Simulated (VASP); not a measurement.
# GaAsO4 (P3_121) in VASP: electric field gradients with r2SCAN

Aim: the electric field gradients of GaAsO4 with r2SCAN.

Program: VASP 6.6.1. These are calculated values, not measurements. Logs are shortened: lines on timing, memory, paths and dates and some standing lists are left out, and cuts for length are marked.

## 1. The cell of the first run

It takes space group P3_121 (No. 152, trigonal). The conventional cell has a = 4.994 Å, b = 4.994 Å, c = 11.387 Å, α = 90.00°, β = 90.00°, γ = 120.00°. Ga (site symmetry 2) has 4 O at 1.84 to 1.85 Å within 2.4 Å. Within 2.3 Å of As (site symmetry 2) lie 4 O at 1.70 to 1.71 Å. Within 2.3 Å of O (site symmetry 1) lie 1 As at 1.71 Å and 1 Ga at 1.84 Å. O (site symmetry 1) has 1 As at 1.70 Å and 1 Ga at 1.85 Å within 2.3 Å.

## 2. Electric field gradients, r2SCAN

Contents of POSCAR:

```
GaAsO4
1.0
    4.9940000000      0.0000000000      0.0000000000
   -2.4970000000      4.3249308665      0.0000000000
    0.0000000000      0.0000000000     11.3871000000
Ga As O
3 3 12
Direct
    0.4468315925      0.0000000000      0.3333333333
    0.0000000000      0.4468315925      0.6666666667
    0.5531684075      0.5531684075      0.0000000000
    0.4454789164      0.0000000000      0.8333333333
    0.0000000000      0.4454789164      0.1666666667
    0.5545210836      0.5545210836      0.5000000000
    0.3918591242      0.3227038097      0.3805113158
    0.6772961903      0.0691553145      0.7138446491
    0.9308446855      0.6081408758      0.0471779825
    0.3227038097      0.3918591242      0.6194886842
    0.0691553145      0.6772961903      0.2861553509
    0.6081408758      0.9308446855      0.9528220175
    0.3904775604      0.2997148721      0.8695916053
    0.7002851279      0.0907626883      0.2029249387
    0.9092373117      0.6095224396      0.5362582720
    0.2997148721      0.3904775604      0.1304083947
    0.0907626883      0.7002851279      0.7970750613
    0.6095224396      0.9092373117      0.4637417280
```

Contents of INCAR.step1:

```
PREC = Accurate
ENCUT = 520
ISMEAR = -1
SIGMA = 0.02
LREAL = Auto
LASPH = True
NELM = 100
NBANDS = 78
GGA = PE
ALGO = Normal
EDIFF = 1E-4
LWAVE = True
LCHARG = False
```

Contents of INCAR.step2:

```
PREC = Accurate
ENCUT = 520
EDIFF = 1E-8
ISMEAR = -1
SIGMA = 0.02
LREAL = Auto
LASPH = True
NELM = 100
ALGO = Normal
ISIF = 2
LWAVE = False
LCHARG = False
METAGGA = R2SCAN
LMIXTAU = True
LEFG = True
NBANDS = 78
ISTART = 1
```

Contents of KPOINTS:

```
Automatic mesh
0
Gamma
  5 5 2
```

Potentials or basis: VASP PAW PBE potentials, release 64 (Ga_d, As, O).

Started as:

```bash
$ cat potpaw_PBE.64/Ga_d/POTCAR potpaw_PBE.64/As/POTCAR potpaw_PBE.64/O/POTCAR > POTCAR
$ cp INCAR.step1 INCAR
$ mpirun -np 1 vasp_std > vasp.out
$ cp INCAR.step2 INCAR
$ mpirun -np 1 vasp_std > vasp.out
```

OUTCAR:

```text
PREC = Accurate
   ENCUT = 520
   EDIFF = 1E-8
   ISMEAR = -1
   LREAL = Auto
   LASPH = True
   NELM = 100
   ISIF = 2
   METAGGA = R2SCAN
   ISTART = 1

 ion  position               nearest neighbor table
   1  0.447  0.000  0.333-  11 1.84   7 1.84  14 1.85  18 1.85
   2  0.000  0.447  0.667-   8 1.84  10 1.84  17 1.85  15 1.85
   3  0.553  0.553  0.000-   9 1.84  12 1.84  16 1.85  13 1.85
   4  0.445  0.000  0.833-  17 1.70  13 1.70   8 1.71  12 1.71
   5  0.000  0.445  0.167-  16 1.70  14 1.70   9 1.71  11 1.71
   6  0.555  0.555  0.500-  15 1.70  18 1.70  10 1.71   7 1.71
   7  0.392  0.323  0.381-   6 1.71   1 1.84
   8  0.677  0.069  0.714-   4 1.71   2 1.84
   9  0.931  0.608  0.047-   5 1.71   3 1.84
  10  0.323  0.392  0.619-   6 1.71   2 1.84
  11  0.069  0.677  0.286-   5 1.71   1 1.84
  12  0.608  0.931  0.953-   4 1.71   3 1.84
  13  0.390  0.300  0.870-   4 1.70   3 1.85
  14  0.700  0.091  0.203-   5 1.70   1 1.85
  15  0.909  0.610  0.536-   6 1.70   2 1.85
  16  0.300  0.390  0.130-   5 1.70   3 1.85
  17  0.091  0.700  0.797-   4 1.70   2 1.85
  18  0.610  0.909  0.464-   6 1.70   1 1.85

  LATTYP: Found a hexagonal cell.
 ALAT       =     4.9940000000
 C/A-ratio  =     2.2801561874

  Lattice vectors:

 A1 = (   4.9940000000,   0.0000000000,   0.0000000000)
 A2 = (  -2.4970000000,   4.3249308665,   0.0000000000)
 A3 = (   0.0000000000,   0.0000000000,  11.3871000000)

Analysis of symmetry for initial positions (statically):
=====================================================================
 Subroutine PRICEL returns:
 Original cell was already a primitive cell.

 Routine SETGRP: Setting up the symmetry group for a
 hexagonal supercell.

 Subroutine GETGRP returns: Found  6 space group operations
 (whereof  2 operations were pure point group operations)
 out of a pool of 24 trial point group operations.

The static configuration has the point symmetry C_2 .
 The point group associated with its full space group is D_3 .

Analysis of symmetry for dynamics (positions and initial velocities):
=====================================================================
 Subroutine PRICEL returns:
 Original cell was already a primitive cell.

 Routine SETGRP: Setting up the symmetry group for a
 hexagonal supercell.

 Subroutine GETGRP returns: Found  6 space group operations
 (whereof  2 operations were pure point group operations)
 out of a pool of 24 trial point group operations.

The dynamic configuration has the point symmetry C_2 .
 The point group associated with its full space group is D_3 .

 Subroutine INISYM returns: Found  6 space group operations
 (whereof  2 operations are pure point group operations),
 and found     1 'primitive' translations

----------------------------------------------------------------------------------------

                                     Primitive cell

  volume of cell :     245.9466

  direct lattice vectors                    reciprocal lattice vectors
     4.994000000  0.000000000  0.000000000     0.200240288  0.115608784  0.000000000
    -2.497000000  4.324930866  0.000000000     0.000000000  0.231217569  0.000000000
     0.000000000  0.000000000 11.387100000     0.000000000  0.000000000  0.087818672

  length of vectors
     4.994000000  4.994000000 11.387100000     0.231217569  0.231217569  0.087818672

  position of ions in fractional coordinates (direct lattice)
     0.446831592  0.000000000  0.333333333
     1.000000000  0.446831592  0.666666667
     0.553168408  0.553168408  0.000000000
     0.445478916  0.000000000  0.833333333
     1.000000000  0.445478916  0.166666667
     0.554521084  0.554521084  0.500000000
[... 10 lines left out ...]
     0.090762688  0.700285128  0.797075061
     0.609522440  0.909237312  0.463741728

  ion indices of the primitive-cell ions
   primitive index   ion index
                 1           1
                 2           2
                 3           3
                 4           4
                 5           5
                 6           6
[... 10 lines left out ...]
                17          17
                18          18

[... 39 lines left out ...]
   number of dos      NEDOS =    301   number of ions     NIONS =     18
   total plane-waves  NPLWV = 144000
   dimension x,y,z NGX =    40 NGY =   40 NGZ =   90
   dimension x,y,z NGXF=    80 NGYF=   80 NGZF=  180
   ions per type =               3   3  12
   NGX,Y,Z   is equivalent  to a cutoff of  13.32, 13.32, 13.14 a.u.
   NGXF,Y,Z  is equivalent  to a cutoff of  26.63, 26.63, 26.28 a.u.
 SYSTEM =  unknown system
   PREC   = accura    normal or accurate (medium, high low for compatibility)
   ISTART =      1    job   : 0-new  1-cont  2-samecut
   ICHARG =      0    charge: 1-file 2-atom 10-const
   ISPIN  =      1    spin polarized calculation?
   LNONCOLLINEAR =      F non collinear calculations
   LSORBIT =      F    spin-orbit coupling
   LASPH  =      T    aspherical Exc in radial PAW
   ENCUT  =  520.0 eV  38.22 Ry    6.18 a.u.   9.29  9.29 21.17*2*pi/ulx,y,z
   NELM   =    100;   NELMIN=  2; NELMDL=  0     # of ELM steps
   EDIFF  = 0.1E-07   stopping-criterion for ELM
   LREAL  =      T    real-space projection
   EDIFFG = 0.1E-06   stopping-criterion for IOM
   NSW    =      0    number of steps for IOM
   IBRION =     -1    ionic relax: 0-MD 1-quasi-New 2-CG
   NFREE  =      0    steps in history (QN), initial steepest desc. (CG)
   ISIF   =      2    stress and relaxation
   ISYM   =      2    0-nonsym 1-usesym 2-fastsym
   POTIM  = 0.5000    time-step for ionic-motion
   TEBEG  =    0.0;   TEEND  =   0.0 temperature during run
   PSTRESS=    0.0 pullay stress
   NELECT =     126.0000    total number of electrons
   NUPDOWN=      -1.0000    fix difference up-down
   EMIN   =  10.00;   EMAX   =-10.00  energy-range for DOS
   EFERMI =   0.00;   METHOD = LEGACY
   ISMEAR =    -1;   SIGMA  =   0.02  broadening in eV -4-tet -1-fermi 0-gaus
   EFERMI_NEDOS =   21; number of points for ismear=-14 and -15
   IALGO  =     38    algorithm
   IMIX   =      4    mixing-type and parameters
     AMIX     =   0.40;   BMIX     =  1.00
     AMIX_MAG =   1.60;   BMIX_MAG =  1.00
  volume/ion in A,a.u.               =      13.66        92.21
  Fermi-wavevector in a.u.,A,eV,Ry     =   1.309940  2.475428 23.346819  1.715943
  Thomas-Fermi vector in A             =   2.440504
   LORBIT       =      0    0 simple, 1 ext, 2 COOP (PROOUT), +10 PAW based schemes
   METAGGA = R2SCAN    functional components
   LHFCALC =     F    Hartree Fock is set to
   AEXX    =    0.0000 exact exchange contribution
   IVDW    =     0    specifies the selected vdW correction
   LEPSILON=     F    determine dielectric tensor
   LRPA    =     F    only Hartree local field effects (RPA)
 non-spin polarized calculation
  energy-cutoff  :      520.00
  volume of cell :      245.95
 maximum number of plane-waves:      6655
 NGX is ok and might be reduce to    40
   NGX = 19   NGY = 19   NGZ = 43

 number of electron     126.0000004 magnetization

 Free energy of the ion-electron system (eV)
  ---------------------------------------------------
  ext. energy  EPLUGINS =         0.00000000
  ---------------------------------------------------
  free energy    TOTEN  =      -179.54488855 eV

  energy without entropy =     -179.54488855  energy(sigma->0) =     -179.54488855

 E-fermi :   0.3824     XC(G=0): -10.1594

 val. band max:       -0.1143864644   @ k =   0.4000   0.2000   0.0000
 cond. band min:       3.7225596343   @ k =   0.0000   0.0000   0.0000
 fundamental gap:      3.8369460987
 Fermi energy:         0.3823568457

 k-point     1 :       0.0000    0.0000    0.0000
  band No.  band energies     occupation
      1     -20.3415      2.00000
      2     -20.0944      2.00000
      3     -20.0944      2.00000
      4     -18.3584      2.00000
      5     -18.3584      2.00000
      6     -18.1468      2.00000
[... 769 lines left out ...]
     74       9.6308      0.00000
     75       9.6779      0.00000
 [bands above 75 left out]

------------------------ aborting loop because EDIFF is reached ----------------------------------------

  FORCE on cell =-STRESS in cart. coord.  units (eV):
  Direction    XX          YY          ZZ          XY          YZ          ZX
  --------------------------------------------------------------------------------------
  -------------------------------------------------------------------------------------
  Total       -3.6927070     -3.6927070     -2.7132230      0.0000000      0.0000000      0.0000000
  in kB      -24.0555112    -24.0555112    -17.6748296      0.0000000      0.0000000      0.0000000
  external PRESSURE =     -21.9286173 kB  Pullay stress =       0.0000000 kB

 VOLUME and BASIS-vectors are now :
 -----------------------------------------------------------------------------
  energy-cutoff  :      520.00
  volume of cell :      245.95
      direct lattice vectors                 reciprocal lattice vectors
     4.994000000  0.000000000  0.000000000     0.200240288  0.115608784  0.000000000
    -2.497000000  4.324930866  0.000000000     0.000000000  0.231217569  0.000000000
     0.000000000  0.000000000 11.387100000     0.000000000  0.000000000  0.087818672

 POSITION                                       TOTAL-FORCE (eV/Angst)
 -----------------------------------------------------------------------------------
      2.23148      0.00000      3.79570        -0.038705     -0.000000      0.000000
     -1.11574      1.93252      7.59140         0.019353     -0.033520      0.000000
      1.38126      2.39242      0.00000         0.019353      0.033520      0.000000
      2.22472      0.00000      9.48925        -0.063285     -0.000000      0.000000
     -1.11236      1.92667      1.89785         0.031643     -0.054807      0.000000
      1.38464      2.39827      5.69355         0.031643      0.054807      0.000000
[... 10 lines left out ...]
     -1.29534      3.02868      9.07637         0.285508      0.136235     -0.088313
      0.77359      3.93239      5.28067        -0.024771     -0.315375     -0.088313
 -----------------------------------------------------------------------------------
    total drift:                                0.000273      0.000473      0.000001

  FREE ENERGIE OF THE ION-ELECTRON SYSTEM (eV)
  ---------------------------------------------------
  free  energy   TOTEN  =      -179.5448885501 eV

  energy  without entropy=     -179.5448885501  energy(sigma->0) =     -179.54488855

 Electric field gradients (V/A^2)
---------------------------------------------------------------------
 ion       V_xx      V_yy      V_zz      V_xy      V_xz      V_yz
---------------------------------------------------------------------
   1      13.316     0.202   -13.518    -0.002     0.000    -9.174
   2       3.483    10.035   -13.518    -5.679     7.945     4.587
   3       3.483    10.036   -13.519     5.675    -7.945     4.587
   4       5.132    -1.467    -3.665     0.000     0.000    -7.252
   5       0.183     3.483    -3.665    -2.857     6.280     3.626
   6       0.183     3.482    -3.665     2.857    -6.280     3.626
[... 10 lines left out ...]
  17     -12.832    38.972   -26.140    91.833    15.897    77.781
  18     -53.509    79.648   -26.139   -68.344    59.412   -52.658
---------------------------------------------------------------------

 Electric field gradients after diagonalization (V/A^2)
 (convention: |V_zz| > |V_xx| > |V_yy|)
----------------------------------------------------------------------
 ion       V_xx      V_yy      V_zz     asymmetry (V_yy - V_xx)/ V_zz
----------------------------------------------------------------------
   1      13.316     4.797   -18.113       0.470
   2      13.316     4.797   -18.113       0.470
   3      13.312     4.801   -18.113       0.470
   4       5.132     4.768    -9.900       0.037
   5       5.132     4.768    -9.900       0.037
   6       5.132     4.768    -9.900       0.037
[... 10 lines left out ...]
  17    -104.141   -36.163   140.305       0.485
  18    -104.140   -36.162   140.302       0.485
----------------------------------------------------------------------

           NMR quadrupolar parameters

 Cq : quadrupolar parameter    Cq=e*Q*V_zz/h
 eta: asymmetry parameters     (V_yy - V_xx)/ V_zz
 Q  : nuclear electric quadrupole moment in mb (millibarn)
----------------------------------------------------------------------
 ion       Cq(MHz)       eta       Q (mb)
----------------------------------------------------------------------
   1      -0.044       0.470       1.000
   2      -0.044       0.470       1.000
   3      -0.044       0.470       1.000
   4      -0.024       0.037       1.000
   5      -0.024       0.037       1.000
   6      -0.024       0.037       1.000
[... 10 lines left out ...]
  17       0.339       0.485       1.000
  18       0.339       0.485       1.000
----------------------------------------------------------------------
```

Wall time 18 min (1 thread of Intel Xeon Platinum 8375C at 2.90GHz (Ice Lake), shared host); peak memory 0.48 GiB.

Results:

- Free energy: -179.5449 eV
- Pressure: -2.2 GPa
- Largest force: 0.357 eV/Å
- Band gap on the k mesh: 3.84 eV (least direct gap 3.89 eV)
- Largest electric field gradient by atom: Ga -18.1; As -9.9; O +139.5, +140.3 (each value once) V/Å²

Forces on the atoms (eV/Å):
```
Ga  -0.039  0.000  0.000
Ga   0.019 -0.034  0.000
Ga   0.019  0.034  0.000
As  -0.063  0.000  0.000
As   0.032 -0.055  0.000
As   0.032  0.055  0.000
O    0.217  0.083  0.271
O   -0.180  0.146  0.271
O   -0.036 -0.229  0.271
O   -0.036  0.229 -0.271
O    0.217 -0.083 -0.271
O   -0.180 -0.146 -0.271
O    0.286 -0.136  0.088
O   -0.025  0.315  0.088
O   -0.261 -0.179  0.088
O   -0.261  0.179 -0.088
O    0.286  0.136 -0.088
O   -0.025 -0.315 -0.088
```

Stress tensor (GPa, compression positive):
```
-2.41  0.00  0.00
 0.00 -2.41  0.00
 0.00  0.00 -1.77
```

Electric field gradients, principal values (V/Å²):
| atom | least | middle | greatest (by size) |
| --- | --- | --- | --- |
| 1 Ga | 4.797 | 13.316 | -18.113 |
| 2 Ga | 4.797 | 13.316 | -18.113 |
| 3 Ga | 4.801 | 13.312 | -18.113 |
| 4 As | 4.768 | 5.132 | -9.900 |
| 5 As | 4.768 | 5.132 | -9.900 |
| 6 As | 4.768 | 5.132 | -9.900 |
| 7 O | -29.947 | -109.574 | 139.521 |
| 8 O | -29.946 | -109.574 | 139.521 |
| 9 O | -29.946 | -109.575 | 139.521 |
| 10 O | -29.947 | -109.574 | 139.521 |
| 11 O | -29.946 | -109.574 | 139.521 |
| 12 O | -29.946 | -109.575 | 139.521 |
| 13 O | -36.163 | -104.138 | 140.301 |
| 14 O | -36.163 | -104.141 | 140.305 |
| 15 O | -36.162 | -104.140 | 140.302 |
| 16 O | -36.163 | -104.138 | 140.301 |
| 17 O | -36.163 | -104.141 | 140.305 |
| 18 O | -36.162 | -104.140 | 140.302 |

Caveat: without QUAD_EFG the Cq values of the log hold for a quadrupole moment of 1 mb, not for the nuclei; the PAW data sets were made with another functional, which shifts forces and pressure a little. A k mesh can miss the band edges.
